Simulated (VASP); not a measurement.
## Shielding tensors and field gradients of AlHO2 (delta-AlOOH)

Aim: NMR shielding tensors and field gradients of AlHO2 (delta-AlOOH). The cell has space group Pmn2_1. The start is a cell from a database of measured crystal structures.

Main program and level: VASP 6.6.1; LDA; plane waves and PAW (Al, O, H), in the first sound run; inputs show where later runs differ.

Report form: the programs' logs are mostly left out.

## 1. The structure

The structure is orthorhombic, space group Pmn2_1 (No. 31). Conventional cell: a = 2.832 Å, b = 4.224 Å, c = 4.712 Å, α = 90.00°, β = 90.00°, γ = 90.00°. Nearest to Al lie 6 O at 1.86 to 2.03 Å. O has 1 H at 1.05 Å and 3 Al at 1.96 to 2.03 Å nearest. Nearest to O lie 1 H at 1.50 Å and 3 Al at 1.86 to 1.88 Å. Nearest to H lie 1 O at 1.05 Å. Farther neighbours and most contacts between anions are not listed.

Structure file:

```cif
data_structure
_symmetry_space_group_name_H-M 'Pmn2_1'
_symmetry_Int_Tables_number 31
_cell_length_a 2.8320
_cell_length_b 4.2242
_cell_length_c 4.7125
_cell_angle_alpha 90.000
_cell_angle_beta 90.000
_cell_angle_gamma 90.000
_cell_volume 56.38
loop_
_atom_site_label
_atom_site_type_symbol
_atom_site_symmetry_multiplicity
_atom_site_Wyckoff_symbol
_atom_site_fract_x
_atom_site_fract_y
_atom_site_fract_z
_atom_site_occupancy
Al1 Al 2 a 0.50000 0.27490 0.50000 1
O1 O 2 a 0.50000 0.99920 0.85300 1
O2 O 2 a 0.50000 0.49870 0.15600 1
H1 H 2 a 0.50000 0.19980 0.98340 1
```

## 2. Ground state

A ground-state run shows first whether the cell has a gap, which the next steps need; its size sets how fine their mesh has to be.

INCAR reads:

```
SYSTEM = AlHO2
PREC = Accurate
ENCUT = 520
EDIFF = 1E-07
NELM = 100
ISMEAR = 0
SIGMA = 0.01
LREAL = .FALSE.
ALGO = Normal
GGA = CA
NBANDS = 24
LORBIT = 11
LWAVE = .FALSE.
LCHARG = .FALSE.
KPAR = 4
```

POSCAR reads:

```
AlHO2
1.0
    2.8320300000      0.0000000000      0.0000000000
    0.0000000000      4.2241700000      0.0000000000
    0.0000000000      0.0000000000      4.7124700000
Al O H
2 4 2
Direct
    0.5000000000      0.2749000000      0.5000000000
    0.0000000000      0.7251000000      0.0000000000
    0.5000000000      0.9992000000      0.8530000000
    0.0000000000      0.0008000000      0.3530000000
    0.5000000000      0.4987000000      0.1560000000
    0.0000000000      0.5013000000      0.6560000000
    0.5000000000      0.1998000000      0.9834000000
    0.0000000000      0.8002000000      0.4834000000
```

KPOINTS reads:

```
Automatic mesh
0
Gamma
7 5 4
0 0 0
```

The projector-augmented-wave data sets are Al, O and H (PBE family, release 64).

The run is started by

```
> mpirun -np 4 vasp_std
```

Wall time 17 s (4 MPI ranks of AMD EPYC 7R43, shared host); peak memory 0.58 GiB; 64 s of CPU time.

The gap is read on the k-mesh alone, so it is an upper bound where the band edges lie off the mesh. The PAW data sets were made with PBE, though LDA sets exist; this is a small mismatch.

A gap read on the k-mesh alone can miss the band edges.

This step gave:

```
free energy (TOTEN)            : -57.4351 eV
Fermi energy                   : 4.818 eV
pressure                       : -4.248 GPa
gap on the k-mesh              : 5.984 eV
least direct gap on the k-mesh : 5.984 eV
```

The cell has a gap of 5.98 eV on this mesh and a pressure of -4.2 GPa, which holds the misfit of the given cell and coordinates with this functional, and any error of cutoff, mesh and data sets. Forces of up to 0.24 eV/Å remain in these settings, with PBE data sets under LDA.

## 3. Shielding tensors

This step: chemical shifts by linear response (GIPAW), LDA; plane waves and PAW (Al, O, H) (VASP 6.6.1).

LCHIMAG computes the induced currents by linear response. It needs tightly converged orbitals and a cutoff well above the default; LEFG adds the field gradients at no cost.

INCAR reads:

```
SYSTEM = AlHO2
PREC = Accurate
ENCUT = 560
EDIFF = 1E-09
NELM = 100
ISMEAR = 0
SIGMA = 0.01
LREAL = .FALSE.
ALGO = Normal
GGA = CA
NBANDS = 24
LWAVE = .FALSE.
LCHARG = .FALSE.
KPAR = 4
LCHIMAG = .TRUE.
LEFG = .TRUE.
DQ = 0.001
ICHIBARE = 1
LNMR_SYM_RED = .TRUE.
```

POSCAR is that of step 2.

KPOINTS reads:

```
Automatic mesh
0
Gamma
8 6 4
0 0 0
```

The run is started by

```
> mpirun -np 4 vasp_std
```

Run time: 13 min. Hardware: 4 MPI ranks; peak memory 2.1 GiB; 51 min of CPU time.

The atoms bear forces, and field gradients depend strongly on their positions.

This step gave:

```
free energy (TOTEN)            : -57.4392 eV
Fermi energy                   : 4.895 eV
pressure                       : -4.280 GPa
gap on the k-mesh              : 5.983 eV
least direct gap on the k-mesh : 5.983 eV
```

Valence and core; the G = 0 term is that of a spherical sample. NMR shielding, by row:

```csv
atom,isotropic shielding (ppm),span (ppm),skew,isotropic shielding without the G = 0 term (ppm)
Al1,538,11.58,-0.0036,526.8
Al2,538,11.58,-0.0036,526.8
O3,177.3,7.898,0.1617,166.1
O4,177.3,7.898,0.1617,166.1
O5,167.2,15.09,0.8493,156
O6,167.2,15.09,0.8493,156
H7,17.95,33.86,0.9037,6.729
H8,17.95,33.86,0.9037,6.729
```

Ordered as |Vzz| ≥ |Vxx| ≥ |Vyy|, the program's way. Electric field gradients, by row:

```csv
atom,Vxx (V/Å²),Vyy (V/Å²),Vzz (V/Å²),asymmetry
Al1,-9.834,-0.389,10.22,0.924
Al2,-9.834,-0.389,10.22,0.924
O3,-35.04,-13.81,48.86,0.435
O4,-35.04,-13.81,48.86,0.435
O5,20.59,3.99,-24.58,0.675
O6,20.59,3.99,-24.58,0.675
H7,-9.65,-7.812,17.46,0.105
H8,-9.65,-7.812,17.46,0.105
```

## 4. What came out

```json
{
  "Al, isotropic shielding": "538 ppm",
  "O, isotropic shielding": "167.2, 177.3 ppm",
  "H, isotropic shielding": "17.9 ppm"
}
```

**Reading.** At LDA the isotropic shieldings are Al 538 ppm; O 167.2, 177.3 ppm; H 17.9 ppm. The widest tensor is that of H7, with a span (largest less smallest principal value) of 33.9 ppm. The largest field gradient is Vzz = 48.9 V/Å² at O3. Shifts were not obtained, since a shift is the shielding of a reference compound, computed alike, less these values; differences between sites of one element need no reference, and the more shielded site has the lower shift. The G = 0 term is the part set by the sample's shape, taken here for a sphere. No finer mesh was run, so convergence in it isn't shown. VASP's guide advises NLSPLINE for shieldings, which this input doesn't set; the effect wasn't tested. Where the functional isn't the one that the data sets were made with, the shieldings hold that mismatch too. The cell has space group Pmn2_1. The given cell is kept, although it stands at -4.3 GPa at LDA and ENCUT = 560 eV, which holds the mismatch of the given cell with this functional, any error of the entry itself and any basis-set error. The atoms weren't relaxed and carry forces of up to 0.24 eV/Å at LDA in the first shielding run, so the numbers belong to the given coordinates, and a relaxation would change them.

[Lines on the potential files, build, host, timing and source positions are cut from VASP's logs without a mark.]

[Logs are printed without paths, hosts, clocks, repeated set-up lines and the standing remarks that a program may print on its own settings, such as how far it seeks lower states.]

[Hosts, paths, dates, database ids (printed as entryN), source tags and the programs' standing remarks are cut or masked in the printed files.]
